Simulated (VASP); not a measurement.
# TaO2 (P4_2/mnm) in VASP: notebook

Runs on TaO2. Level: PBEsol. Tasks: single point.

Program: VASP 6.6.1. These are calculated values, not measurements. Logs are shortened: lines on timing, memory, paths and dates and some standing lists are left out, and cuts for length are marked.

## (1) The cell of the first run

Symmetry: P4_2/mnm, No. 136, tetragonal system. Conventional cell: a = 5.149 Å, b = 5.149 Å, c = 2.623 Å, α = 90.00°, β = 90.00°, γ = 90.00°. Within 2.7 Å of Ta (site symmetry mmm) lie 6 O at 2.03 to 2.09 Å and 2 Ta at 2.62 Å. O (site symmetry m2m) has 3 Ta at 2.03 to 2.09 Å and 2 O at 2.62 Å within 2.7 Å.

## (2) Single point, PBEsol (strain +0.040 along x and y, -0.080 along z)

The input, INCAR:

```
SYSTEM = TaO2
PREC = Accurate
ENCUT = 520
EDIFF = 1E-6
ISMEAR = 0
SIGMA = 0.15
LREAL = .False.
LASPH = .True.
NELM = 80
ALGO = Normal
ISIF = 2
LWAVE = .False.
LCHARG = .False.
GGA = PS
NBANDS = 32
```

The input, KPOINTS:

```
regular mesh
0
Gamma
  10 10 16
  0 0 0
```

The input, POSCAR:

```
TaO2
1.0
    5.1489825678      0.0000000000      0.0000000000
    0.0000000000      5.1489825678      0.0000000000
    0.0000000000      0.0000000000      2.6227582083
Ta O
2 4
Direct
    0.0000000000      0.0000000000      0.5000000000
    0.5000000000      0.5000000000      0.0000000000
    0.7134360094      0.2865639906      0.5000000000
    0.2865639906      0.7134360094      0.5000000000
    0.2134360094      0.2134360094      0.0000000000
    0.7865639906      0.7865639906      0.0000000000
```

Potentials or basis: VASP PAW PBE potentials, release 64 (Ta_pv, O).

Started as:

```console
> cat potpaw_PBE.64/Ta_pv/POTCAR potpaw_PBE.64/O/POTCAR > POTCAR
> mpirun -np 1 vasp_std > vasp.out
```

OUTCAR:

```text
SYSTEM = TaO2
   PREC = Accurate
   ENCUT = 520
   EDIFF = 1E-6
   ISMEAR = 0
   LREAL = .False.
   LASPH = .True.
   NELM = 80
   ISIF = 2
   GGA = PS

 ion  position               nearest neighbor table
   1  0.000  0.000  0.500-   5 2.03   6 2.03   5 2.03   6 2.03   3 2.09   4 2.09
   2  0.500  0.500  0.000-   3 2.03   4 2.03   3 2.03   4 2.03   5 2.09   6 2.09
   3  0.713  0.287  0.500-   2 2.03   2 2.03   1 2.09
   4  0.287  0.713  0.500-   2 2.03   2 2.03   1 2.09
   5  0.213  0.213  0.000-   1 2.03   1 2.03   2 2.09
   6  0.787  0.787  0.000-   1 2.03   1 2.03   2 2.09

  LATTYP: Found a simple tetragonal cell.
 ALAT       =     5.1489825678
 C/A-ratio  =     0.5093740703

  Lattice vectors:

 A1 = (   5.1489825678,   0.0000000000,   0.0000000000)
 A2 = (   0.0000000000,   5.1489825678,   0.0000000000)
 A3 = (   0.0000000000,   0.0000000000,   2.6227582083)

Analysis of symmetry for initial positions (statically):
=====================================================================
 Subroutine PRICEL returns:
 Original cell was already a primitive cell.

 Routine SETGRP: Setting up the symmetry group for a
 simple tetragonal supercell.

 Subroutine GETGRP returns: Found 16 space group operations
 (whereof  8 operations were pure point group operations)
 out of a pool of 16 trial point group operations.

The static configuration has the point symmetry D_2h.
 The point group associated with its full space group is D_4h.

Analysis of symmetry for dynamics (positions and initial velocities):
=====================================================================
 Subroutine PRICEL returns:
 Original cell was already a primitive cell.

 Routine SETGRP: Setting up the symmetry group for a
 simple tetragonal supercell.

 Subroutine GETGRP returns: Found 16 space group operations
 (whereof  8 operations were pure point group operations)
 out of a pool of 16 trial point group operations.

The dynamic configuration has the point symmetry D_2h.
 The point group associated with its full space group is D_4h.

 Subroutine INISYM returns: Found 16 space group operations
 (whereof  8 operations are pure point group operations),
 and found     1 'primitive' translations

----------------------------------------------------------------------------------------

                                     Primitive cell

  volume of cell :      69.5346

  direct lattice vectors                    reciprocal lattice vectors
     5.148982568  0.000000000  0.000000000     0.194213126  0.000000000  0.000000000
     0.000000000  5.148982568  0.000000000     0.000000000  0.194213126  0.000000000
     0.000000000  0.000000000  2.622758208     0.000000000  0.000000000  0.381277998

  length of vectors
     5.148982568  5.148982568  2.622758208     0.194213126  0.194213126  0.381277998

  position of ions in fractional coordinates (direct lattice)
     0.000000000  0.000000000  0.500000000
     0.500000000  0.500000000  0.000000000
     0.713436009  0.286563991  0.500000000
     0.286563991  0.713436009  0.500000000
     0.213436009  0.213436009  0.000000000
     0.786563991  0.786563991  0.000000000

  ion indices of the primitive-cell ions
   primitive index   ion index
                 1           1
                 2           2
                 3           3
                 4           4
                 5           5
                 6           6

----------------------------------------------------------------------------------------

 KPOINTS: regular mesh

Automatic generation of k-mesh.
 Grid dimensions read from file:
 generate k-points for:   10   10   16

 Generating k-lattice:

  Cartesian coordinates                     Fractional coordinates (reciprocal lattice)
     0.019421313  0.000000000  0.000000000     0.100000000  0.000000000  0.000000000
     0.000000000  0.019421313  0.000000000     0.000000000  0.100000000  0.000000000
     0.000000000  0.000000000  0.023829875     0.000000000  0.000000000  0.062500000

  Length of vectors
     0.019421313  0.019421313  0.023829875

  Shift w.r.t. Gamma in fractional coordinates (k-lattice)
     0.000000000  0.000000000  0.000000000

 Subroutine IBZKPT returns following result:
 ===========================================

 Found    189 irreducible k-points:

 Following reciprocal coordinates:
            Coordinates               Weight
  0.000000  0.000000  0.000000      1.000000
  0.100000  0.000000  0.000000      4.000000
  0.200000  0.000000  0.000000      4.000000
  0.300000  0.000000  0.000000      4.000000
  0.400000  0.000000  0.000000      4.000000
  0.500000  0.000000  0.000000      2.000000
[... 16 lines left out ...]
  0.100000  0.000000  0.062500      8.000000
  0.200000  0.000000  0.062500      8.000000
 [... further k-points ...]
   k-points           NKPTS =    189   k-points in BZ     NKDIM =    189   number of bands    NBANDS=     32
   number of dos      NEDOS =    301   number of ions     NIONS =      6
   total plane-waves  NPLWV =  32000
   dimension x,y,z NGX =    40 NGY =   40 NGZ =   20
   dimension x,y,z NGXF=    80 NGYF=   80 NGZF=   40
   ions per type =               2   4
   NGX,Y,Z   is equivalent  to a cutoff of  12.91, 12.91, 12.68 a.u.
   NGXF,Y,Z  is equivalent  to a cutoff of  25.83, 25.83, 25.35 a.u.
 SYSTEM =  TaO2
   PREC   = accura    normal or accurate (medium, high low for compatibility)
   ISTART =      0    job   : 0-new  1-cont  2-samecut
   ICHARG =      2    charge: 1-file 2-atom 10-const
   ISPIN  =      1    spin polarized calculation?
   LNONCOLLINEAR =      F non collinear calculations
   LSORBIT =      F    spin-orbit coupling
   LASPH  =      T    aspherical Exc in radial PAW
   ENCUT  =  520.0 eV  38.22 Ry    6.18 a.u.   9.57  9.57  4.88*2*pi/ulx,y,z
   NELM   =     80;   NELMIN=  2; NELMDL= -5     # of ELM steps
   EDIFF  = 0.1E-05   stopping-criterion for ELM
   LREAL  =      F    real-space projection
   EDIFFG = 0.1E-04   stopping-criterion for IOM
   NSW    =      0    number of steps for IOM
   IBRION =     -1    ionic relax: 0-MD 1-quasi-New 2-CG
   NFREE  =      0    steps in history (QN), initial steepest desc. (CG)
   ISIF   =      2    stress and relaxation
   ISYM   =      2    0-nonsym 1-usesym 2-fastsym
   POTIM  = 0.5000    time-step for ionic-motion
   TEBEG  =    0.0;   TEEND  =   0.0 temperature during run
   PSTRESS=    0.0 pullay stress
   NELECT =      46.0000    total number of electrons
   NUPDOWN=      -1.0000    fix difference up-down
   EMIN   =  10.00;   EMAX   =-10.00  energy-range for DOS
   EFERMI =   0.00;   METHOD = LEGACY
   ISMEAR =     0;   SIGMA  =   0.15  broadening in eV -4-tet -1-fermi 0-gaus
   EFERMI_NEDOS =   21; number of points for ismear=-14 and -15
   IALGO  =     38    algorithm
   IMIX   =      4    mixing-type and parameters
     AMIX     =   0.40;   BMIX     =  1.00
     AMIX_MAG =   1.60;   BMIX_MAG =  1.00
  volume/ion in A,a.u.               =      11.59        78.21
  Fermi-wavevector in a.u.,A,eV,Ry     =   1.426463  2.695624 27.685077  2.034796
  Thomas-Fermi vector in A             =   2.546737
   LORBIT       =      0    0 simple, 1 ext, 2 COOP (PROOUT), +10 PAW based schemes
   GGA     = PS    functional components
   LHFCALC =     F    Hartree Fock is set to
   AEXX    =    0.0000 exact exchange contribution
   IVDW    =     0    specifies the selected vdW correction
   LEPSILON=     F    determine dielectric tensor
   LRPA    =     F    only Hartree local field effects (RPA)
 non-spin polarized calculation
 Gauss-broadening in eV      SIGMA  =   0.15
  energy-cutoff  :      520.00
  volume of cell :       69.53
 maximum number of plane-waves:      1906
 NGX is ok and might be reduce to    40
   NGX = 19   NGY = 19   NGZ =  9

 number of electron      46.0000015 magnetization

 Free energy of the ion-electron system (eV)
  ---------------------------------------------------
  ext. energy  EPLUGINS =         0.00000000
  ---------------------------------------------------
  free energy    TOTEN  =       -60.98742272 eV

  energy without entropy =      -60.96344845  energy(sigma->0) =      -60.97543559

 E-fermi :   4.9945     XC(G=0): -11.6989

 val. band max:        4.9860488815   @ k =   0.4000   0.3000   0.1875
 cond. band min:       4.9984568083   @ k =   0.3000   0.1000   0.3750
 fundamental gap:      0.0124079268
 Fermi energy:         4.9945381244

 k-point     1 :       0.0000    0.0000    0.0000
  band No.  band energies     occupation
      1     -30.9746      2.00000
      2     -30.9746      2.00000
      3     -30.7698      2.00000
      4     -30.7698      2.00000
      5     -29.8956      2.00000
      6     -29.8780      2.00000
[... 24 lines left out ...]
     31      12.0401      0.00000
     32      12.0401      0.00000

 k-point     2 :       0.1000    0.0000    0.0000
  band No.  band energies     occupation
      1     -30.9718      2.00000
      2     -30.9716      2.00000
      3     -30.7731      2.00000
      4     -30.7730      2.00000
      5     -29.8952      2.00000
      6     -29.8784      2.00000
[... 24 lines left out ...]
     31      11.9926      0.00000
     32      11.9976      0.00000

 k-point     3 :       0.2000    0.0000    0.0000
  band No.  band energies     occupation
      1     -30.9638      2.00000
      2     -30.9634      2.00000
      3     -30.7822      2.00000
      4     -30.7818      2.00000
      5     -29.8939      2.00000
      6     -29.8797      2.00000
[... 24 lines left out ...]
     31      11.8650      0.00000
     32      11.8810      0.00000

 k-point     4 :       0.3000    0.0000    0.0000
  band No.  band energies     occupation
      1     -30.9526      2.00000
      2     -30.9519      2.00000
      3     -30.7946      2.00000
      4     -30.7939      2.00000
      5     -29.8920      2.00000
      6     -29.8816      2.00000
[... 24 lines left out ...]
     31      11.7000      0.00000
     32      11.7238      0.00000

 k-point     5 :       0.4000    0.0000    0.0000
  band No.  band energies     occupation
      1     -30.9419      2.00000
      2     -30.9414      2.00000
      3     -30.8060      2.00000
      4     -30.8054      2.00000
      5     -29.8895      2.00000
      6     -29.8841      2.00000
[... 584 lines left out ...]
     31      12.0189      0.00000
     32      12.0197      0.00000

 k-point    22 :       0.0000    0.0000    0.0625
  band No.  band energies     occupation
      1     -30.9647      2.00000
      2     -30.9647      2.00000
      3     -30.7582      2.00000
      4     -30.7582      2.00000
      5     -29.9746      2.00000
      6     -29.9581      2.00000
[... 24 lines left out ...]
     31      11.9990      0.00000
     32      11.9990      0.00000

 k-point    23 :       0.1000    0.0000    0.0625
  band No.  band energies     occupation
      1     -30.9620      2.00000
      2     -30.9619      2.00000
      3     -30.7614      2.00000
      4     -30.7613      2.00000
      5     -29.9742      2.00000
      6     -29.9584      2.00000
[... 24 lines left out ...]
     31      11.9398      0.00000
     32      11.9492      0.00000

 k-point    24 :       0.2000    0.0000    0.0625
  band No.  band energies     occupation
      1     -30.9544      2.00000
      2     -30.9540      2.00000
      3     -30.7700      2.00000
      4     -30.7696      2.00000
      5     -29.9730      2.00000
      6     -29.9596      2.00000
[... 24 lines left out ...]
     31      11.7755      0.00000
     32      11.8098      0.00000

 [... further k-points ...]

------------------------ aborting loop because EDIFF is reached ----------------------------------------

  FORCE on cell =-STRESS in cart. coord.  units (eV):
  Direction    XX          YY          ZZ          XY          YZ          ZX
  --------------------------------------------------------------------------------------
  -------------------------------------------------------------------------------------
  Total       -4.5748330     -4.5748330     15.7583133     -0.0000000      0.0000000      0.0000000
  in kB     -105.4107075   -105.4107075    363.0941191     -0.0000000      0.0000000      0.0000000
  external PRESSURE =      50.7575680 kB  Pullay stress =       0.0000000 kB

 VOLUME and BASIS-vectors are now :
 -----------------------------------------------------------------------------
  energy-cutoff  :      520.00
  volume of cell :       69.53
      direct lattice vectors                 reciprocal lattice vectors
     5.148982568  0.000000000  0.000000000     0.194213126  0.000000000  0.000000000
     0.000000000  5.148982568  0.000000000     0.000000000  0.194213126  0.000000000
     0.000000000  0.000000000  2.622758208     0.000000000  0.000000000  0.381277998

 POSITION                                       TOTAL-FORCE (eV/Angst)
 -----------------------------------------------------------------------------------
      0.00000      0.00000      1.31138         0.000000      0.000000     -0.000000
      2.57449      2.57449      0.00000         0.000000      0.000000     -0.000000
      3.67347      1.47551      1.31138         0.553512     -0.553512     -0.000000
      1.47551      3.67347      1.31138        -0.553512      0.553512     -0.000000
      1.09898      1.09898      0.00000         0.553512      0.553512     -0.000000
      4.05000      4.05000      0.00000        -0.553512     -0.553512      0.000000
 -----------------------------------------------------------------------------------
    total drift:                               -0.000000      0.000000     -0.000000

  FREE ENERGIE OF THE ION-ELECTRON SYSTEM (eV)
  ---------------------------------------------------
  free  energy   TOTEN  =       -60.9874227186 eV

  energy  without entropy=      -60.9634484534  energy(sigma->0) =      -60.97543559
```

Run time: 2.3 min. Hardware: 1 thread of AMD EPYC 9R45 (Zen 5), shared host; peak memory 0.39 GiB.

Results:

```
Free energy            : -60.9874 eV
Pressure               : 5.1 GPa
Largest force          : 0.783 eV/Å
Band gap on the k mesh : zero (bands 23 and 24 overlap by 3.22 eV)
```

Forces in eV/Å, atoms in the order of the input:
```
Ta   0.000  0.000  0.000
Ta   0.000  0.000  0.000
O    0.554 -0.554  0.000
O   -0.554  0.554  0.000
O    0.554  0.554  0.000
O   -0.554 -0.554  0.000
```

Caveat: the cell differs from its parent crystal (strain +0.040 along x and y, -0.080 along z); the cell stands under pressure; the PAW data sets were made with another functional, which shifts forces and pressure a little; spin-orbit coupling is left out, which moves the levels of the heavy elements.

(Part 1 of 2 ends here.)
